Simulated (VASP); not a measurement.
# Cs2MnF6 (Fm-3m) in VASP: single point with PBE

Aim: the single point of Cs2MnF6 with PBE.

All numbers are computed with VASP 6.6.1; they aren't measurements. Logs are shortened: lines on timing, memory, paths and dates and some standing lists are left out, and cuts for length are marked.

### 1 The structure

The structure is cubic, space group Fm-3m (No. 225). The conventional cell has a = 8.908 Å, b = 8.908 Å, c = 8.908 Å, α = 90.00°, β = 90.00°, γ = 90.00°. Cs (site symmetry -43m) has 12 F at 3.18 Å as nearest neighbours. Mn (site symmetry m-3m) has 6 F at 1.82 Å as nearest neighbours. F (site symmetry 4mm) has 1 Mn at 1.82 Å as nearest neighbours.

The cell comes from a database or a generator and needn't be the stable form of this composition.

### 2 Single point, PBE, collinear spin, typed start

Input file INCAR:

```
PREC = Accurate
ENCUT = 520
EDIFF = 1E-6
ISMEAR = 0
SIGMA = 0.1
LREAL = F
LASPH = T
NELM = 150
ALGO = Normal
ISIF = 2
LWAVE = F
LCHARG = F
ISPIN = 2
MAGMOM = 0 0 4 0 0 0 0 0 0
LORBIT = 11
LMAXMIX = 4
GGA = PE
NBANDS = 50
```

Input file KPOINTS:

```
Automatic mesh
0
Gamma
  4 4 4
```

Input file POSCAR:

```
Cs2MnF6
1.0
    0.0000000000      4.4541490000      4.4541490000
    4.4541490000      0.0000000000      4.4541490000
    4.4541490000      4.4541490000      0.0000000000
Cs Mn F
2 1 6
Direct
    0.2500000000      0.2500000000      0.2500000000
    0.7500000000      0.7500000000      0.7500000000
    0.0000000000      0.0000000000      0.0000000000
    0.7959450000      0.2040550000      0.7959450000
    0.2040550000      0.2040550000      0.7959450000
    0.7959450000      0.7959450000      0.2040550000
    0.2040550000      0.7959450000      0.2040550000
    0.2040550000      0.7959450000      0.7959450000
    0.7959450000      0.2040550000      0.2040550000
```

Potentials or basis: VASP PAW PBE potentials, release 64 (Cs_sv, Mn_pv, F).

Launch:

```
> cat potpaw_PBE.64/Cs_sv/POTCAR potpaw_PBE.64/Mn_pv/POTCAR potpaw_PBE.64/F/POTCAR > POTCAR
> mpirun -np 1 vasp_std > vasp.out
```

OUTCAR:

```text
PREC = Accurate
   ENCUT = 520
   EDIFF = 1E-6
   ISMEAR = 0
   LREAL = F
   LASPH = T
   NELM = 150
   ISIF = 2
   ISPIN = 2
   LORBIT = 11
   GGA = PE

 ion  position               nearest neighbor table
   1  0.250  0.250  0.250-
   2  0.750  0.750  0.750-
   3  0.000  0.000  0.000-   4 1.82   5 1.82   6 1.82   7 1.82   8 1.82   9 1.82
   4  0.796  0.204  0.796-   3 1.82
   5  0.204  0.204  0.796-   3 1.82
   6  0.796  0.796  0.204-   3 1.82
   7  0.204  0.796  0.204-   3 1.82
   8  0.204  0.796  0.796-   3 1.82
   9  0.796  0.204  0.204-   3 1.82

  LATTYP: Found a face centered cubic cell.
 ALAT       =     8.9082980000

  Lattice vectors:

 A1 = (   0.0000000000,   4.4541490000,   4.4541490000)
 A2 = (   4.4541490000,   0.0000000000,   4.4541490000)
 A3 = (   4.4541490000,   4.4541490000,   0.0000000000)

Analysis of symmetry for initial positions (statically):
=====================================================================
 Subroutine PRICEL returns:
 Original cell was already a primitive cell.

 Routine SETGRP: Setting up the symmetry group for a
 face centered cubic supercell.

 Subroutine GETGRP returns: Found 48 space group operations
 (whereof 48 operations were pure point group operations)
 out of a pool of 48 trial point group operations.

The static configuration has the point symmetry O_h .

Analysis of symmetry for dynamics (positions and initial velocities):
=====================================================================
 Subroutine PRICEL returns:
 Original cell was already a primitive cell.

 Routine SETGRP: Setting up the symmetry group for a
 face centered cubic supercell.

 Subroutine GETGRP returns: Found 48 space group operations
 (whereof 48 operations were pure point group operations)
 out of a pool of 48 trial point group operations.

The dynamic configuration has the point symmetry O_h .

Analysis of structural, dynamic, and magnetic symmetry:
=====================================================================
 Subroutine PRICEL returns:
 Original cell was already a primitive cell.

 Routine SETGRP: Setting up the symmetry group for a
 face centered cubic supercell.

 Subroutine GETGRP returns: Found 48 space group operations
 (whereof 48 operations were pure point group operations)
 out of a pool of 48 trial point group operations.

The overall configuration has the point symmetry O_h .

 Subroutine INISYM returns: Found 48 space group operations
 (whereof 48 operations are pure point group operations),
 and found     1 'primitive' translations

----------------------------------------------------------------------------------------

                                     Primitive cell

  volume of cell :     176.7357

  direct lattice vectors                    reciprocal lattice vectors
     0.000000000  4.454149000  4.454149000    -0.112254889  0.112254889  0.112254889
     4.454149000  0.000000000  4.454149000     0.112254889 -0.112254889  0.112254889
     4.454149000  4.454149000  0.000000000     0.112254889  0.112254889 -0.112254889

  length of vectors
     6.299117925  6.299117925  6.299117925     0.194431171  0.194431171  0.194431171

  position of ions in fractional coordinates (direct lattice)
     0.250000000  0.250000000  0.250000000
     0.750000000  0.750000000  0.750000000
     0.000000000  0.000000000  0.000000000
     0.795945000  0.204055000  0.795945000
     0.204055000  0.204055000  0.795945000
     0.795945000  0.795945000  0.204055000
     0.204055000  0.795945000  0.204055000
     0.204055000  0.795945000  0.795945000
     0.795945000  0.204055000  0.204055000

  ion indices of the primitive-cell ions
   primitive index   ion index
                 1           1
                 2           2
                 3           3
                 4           4
                 5           5
                 6           6
[... 41 lines left out ...]
   number of dos      NEDOS =    301   number of ions     NIONS =      9
   total plane-waves  NPLWV = 110592
   dimension x,y,z NGX =    48 NGY =   48 NGZ =   48
   dimension x,y,z NGXF=    96 NGYF=   96 NGZF=   96
   ions per type =               2   1   6
   NGX,Y,Z   is equivalent  to a cutoff of  12.67, 12.67, 12.67 a.u.
   NGXF,Y,Z  is equivalent  to a cutoff of  25.34, 25.34, 25.34 a.u.
 SYSTEM =  unknown system
   PREC   = accura    normal or accurate (medium, high low for compatibility)
   ISTART =      0    job   : 0-new  1-cont  2-samecut
   ICHARG =      2    charge: 1-file 2-atom 10-const
   ISPIN  =      2    spin polarized calculation?
   LNONCOLLINEAR =      F non collinear calculations
   LSORBIT =      F    spin-orbit coupling
   LASPH  =      T    aspherical Exc in radial PAW
   ENCUT  =  520.0 eV  38.22 Ry    6.18 a.u.  11.71 11.71 11.71*2*pi/ulx,y,z
   NELM   =    150;   NELMIN=  2; NELMDL= -5     # of ELM steps
   EDIFF  = 0.1E-05   stopping-criterion for ELM
   LREAL  =      F    real-space projection
   EDIFFG = 0.1E-04   stopping-criterion for IOM
   NSW    =      0    number of steps for IOM
   IBRION =     -1    ionic relax: 0-MD 1-quasi-New 2-CG
   NFREE  =      0    steps in history (QN), initial steepest desc. (CG)
   ISIF   =      2    stress and relaxation
   ISYM   =      2    0-nonsym 1-usesym 2-fastsym
   POTIM  = 0.5000    time-step for ionic-motion
   TEBEG  =    0.0;   TEEND  =   0.0 temperature during run
   PSTRESS=    0.0 pullay stress
   NELECT =      73.0000    total number of electrons
   NUPDOWN=      -1.0000    fix difference up-down
   EMIN   =  10.00;   EMAX   =-10.00  energy-range for DOS
   EFERMI =   0.00;   METHOD = LEGACY
   ISMEAR =     0;   SIGMA  =   0.10  broadening in eV -4-tet -1-fermi 0-gaus
   EFERMI_NEDOS =   21; number of points for ismear=-14 and -15
   IALGO  =     38    algorithm
   IMIX   =      4    mixing-type and parameters
     AMIX     =   0.40;   BMIX     =  1.00
     AMIX_MAG =   1.60;   BMIX_MAG =  1.00
  volume/ion in A,a.u.               =      19.64       132.52
  Fermi-wavevector in a.u.,A,eV,Ry     =   1.219198  2.303951 20.224308  1.486445
  Thomas-Fermi vector in A             =   2.354459
   LORBIT       =     11    0 simple, 1 ext, 2 COOP (PROOUT), +10 PAW based schemes
   GGA     = PE    functional components
   LHFCALC =     F    Hartree Fock is set to
   AEXX    =    0.0000 exact exchange contribution
   IVDW    =     0    specifies the selected vdW correction
   LEPSILON=     F    determine dielectric tensor
   LRPA    =     F    only Hartree local field effects (RPA)
 spin polarized calculation
 Gauss-broadening in eV      SIGMA  =   0.10
  energy-cutoff  :      520.00
  volume of cell :      176.74
 maximum number of plane-waves:      4801
 NGX is ok and might be reduce to    48
   NGX = 23   NGY = 23   NGZ = 23

 number of electron      72.9999957 magnetization       2.9999710

 Free energy of the ion-electron system (eV)
  ---------------------------------------------------
  ext. energy  EPLUGINS =         0.00000000
  ---------------------------------------------------
  free energy    TOTEN  =       -46.03917942 eV

  energy without entropy =      -46.03917942  energy(sigma->0) =      -46.03917942

 E-fermi :  -0.8379     XC(G=0):  -8.4746

 val. band max:       -1.4618861745   @ k =   0.0000   0.0000   0.0000
 cond. band min:       1.1501207512   @ k =   0.5000   0.5000   0.0000
 fundamental gap:      2.6120069257
 Fermi energy:        -0.8378524537

 spin component 1

 k-point     1 :       0.0000    0.0000    0.0000
  band No.  band energies     occupation
      1     -51.2084      1.00000
      2     -51.2083      1.00000
      3     -51.2082      1.00000
      4     -23.1457      1.00000
      5     -22.4941      1.00000
      6     -22.4941      1.00000
[... 397 lines left out ...]
     47       8.8354      0.00000
     48       8.9175      0.00000
 Fermi energy:        -0.8378524537

 spin component 2

 k-point     1 :       0.0000    0.0000    0.0000
  band No.  band energies     occupation
      1     -48.1920      1.00000
      2     -48.1920      1.00000
      3     -48.1920      1.00000
      4     -23.0664      1.00000
      5     -22.4170      1.00000
      6     -22.4170      1.00000
[... 397 lines left out ...]
     47       8.8447      0.00000
     48       8.9330      0.00000
 [bands above 48 left out]

------------------------ aborting loop because EDIFF is reached ----------------------------------------

  FORCE on cell =-STRESS in cart. coord.  units (eV):
  Direction    XX          YY          ZZ          XY          YZ          ZX
  --------------------------------------------------------------------------------------
  -------------------------------------------------------------------------------------
  Total        3.0056335      3.0056335      3.0056335     -0.0000000      0.0000000     -0.0000000
  in kB       27.2472322     27.2472322     27.2472322     -0.0000000      0.0000000     -0.0000000
  external PRESSURE =      27.2472322 kB  Pullay stress =       0.0000000 kB

 VOLUME and BASIS-vectors are now :
 -----------------------------------------------------------------------------
  energy-cutoff  :      520.00
  volume of cell :      176.74
      direct lattice vectors                 reciprocal lattice vectors
     0.000000000  4.454149000  4.454149000    -0.112254889  0.112254889  0.112254889
     4.454149000  0.000000000  4.454149000     0.112254889 -0.112254889  0.112254889
     4.454149000  4.454149000  0.000000000     0.112254889  0.112254889 -0.112254889

 POSITION                                       TOTAL-FORCE (eV/Angst)
 -----------------------------------------------------------------------------------
      2.22707      2.22707      2.22707        -0.000000      0.000000     -0.000000
      6.68122      6.68122      6.68122        -0.000000     -0.000000     -0.000000
      0.00000      0.00000      0.00000        -0.000000      0.000000     -0.000000
      4.45415      7.09052      4.45415        -0.000000     -0.423143     -0.000000
      4.45415      4.45415      1.81778        -0.000000      0.000000      0.423143
      4.45415      4.45415      7.09052        -0.000000      0.000000     -0.423143
      4.45415      1.81778      4.45415        -0.000000      0.423143     -0.000000
      7.09052      4.45415      4.45415        -0.423143      0.000000     -0.000000
      1.81778      4.45415      4.45415         0.423143      0.000000     -0.000000
 -----------------------------------------------------------------------------------
    total drift:                               -0.000000     -0.000000      0.000000

  FREE ENERGIE OF THE ION-ELECTRON SYSTEM (eV)
  ---------------------------------------------------
  free  energy   TOTEN  =       -46.0391794223 eV

  energy  without entropy=      -46.0391794223  energy(sigma->0) =      -46.03917942

 total charge

# of ion       s       p       d       tot
------------------------------------------
    1        1.833   4.728   0.021   6.583
    2        1.833   4.728   0.021   6.583
    3        0.354   6.487   4.866  11.707
    4        1.742   4.336   0.000   6.078
    5        1.742   4.336   0.000   6.078
    6        1.742   4.336   0.000   6.078
    7        1.742   4.336   0.000   6.078
    8        1.742   4.336   0.000   6.078
    9        1.742   4.336   0.000   6.078
--------------------------------------------------
tot         14.474  41.961   4.908  61.343

 magnetization (x)

# of ion       s       p       d       tot
------------------------------------------
    1        0.000   0.002   0.000   0.003
    2        0.000   0.002   0.000   0.003
    3        0.010   0.022   2.664   2.696
    4        0.000   0.034   0.000   0.035
    5        0.000   0.034   0.000   0.035
    6        0.000   0.034   0.000   0.035
    7        0.000   0.034   0.000   0.035
    8        0.000   0.034   0.000   0.035
    9        0.000   0.034   0.000   0.035
--------------------------------------------------
tot          0.014   0.232   2.665   2.910
```

Wall time 3 min (1 thread of Intel Xeon Platinum 8375C at 2.90GHz (Ice Lake), shared host); peak memory 0.44 GiB.

Results:

```yaml
Free_energy: -46.0392 eV
Pressure: 2.7 GPa
Largest_force: 0.423 eV/Å
Band_gap_on_the_k_mesh: 2.61 eV, indirect (least direct gap 2.69 eV)
Net_moment: 3.00 μB per cell
Site_moments: Cs +0.00; Mn +2.70; F +0.04 μB
Valence_electrons_inside_the_program's_atomic_spheres: Cs 6.58; Mn 11.71; F 6.08
```

Forces on the atoms (eV/Å):
```
Cs   0.000  0.000  0.000
Cs   0.000  0.000  0.000
Mn   0.000  0.000  0.000
F    0.000 -0.423  0.000
F    0.000  0.000  0.423
F    0.000  0.000 -0.423
F    0.000  0.423  0.000
F   -0.423  0.000  0.000
F    0.423  0.000  0.000
```

Levels at points of the mesh, in eV from the valence-band top:
Spin up:
| k point | band 35 | band 36 | band 37 | band 38 | band 39 | band 40 | band 41 | band 42 |
| --- | --- | --- | --- | --- | --- | --- | --- | --- |
| (0.00, 0.00, 0.00) | -1.38 | 0.00 | 0.00 | 0.00 | 2.99 | 2.99 | 6.49 | 7.69 |
| (0.50, 0.00, 0.00) | -1.43 | -0.15 | -0.05 | -0.05 | 2.94 | 2.94 | 7.91 | 8.68 |
| (0.50, 0.50, 0.00) | -1.39 | -0.21 | -0.07 | -0.07 | 2.78 | 3.00 | 8.10 | 8.12 |
Spin down:
| k point | band 31 | band 32 | band 33 | band 34 | band 35 | band 36 | band 37 | band 38 | band 39 | band 40 |
| --- | --- | --- | --- | --- | --- | --- | --- | --- | --- | --- |
| (0.00, 0.00, 0.00) | -1.61 | -1.61 | -1.25 | -1.25 | -1.25 | 2.69 | 2.69 | 2.69 | 4.26 | 4.26 |
| (0.50, 0.00, 0.00) | -1.59 | -1.59 | -1.29 | -1.29 | -1.29 | 2.66 | 2.69 | 2.69 | 4.20 | 4.20 |
| (0.50, 0.50, 0.00) | -1.59 | -1.59 | -1.32 | -1.32 | -1.26 | 2.61 | 2.70 | 2.70 | 4.03 | 4.27 |

Caveat: spin-orbit coupling is left out, which moves the levels of the heavy elements; a cell with one magnetic atom can't hold antiferromagnetic order, which such compounds often take. A k mesh can miss the band edges.
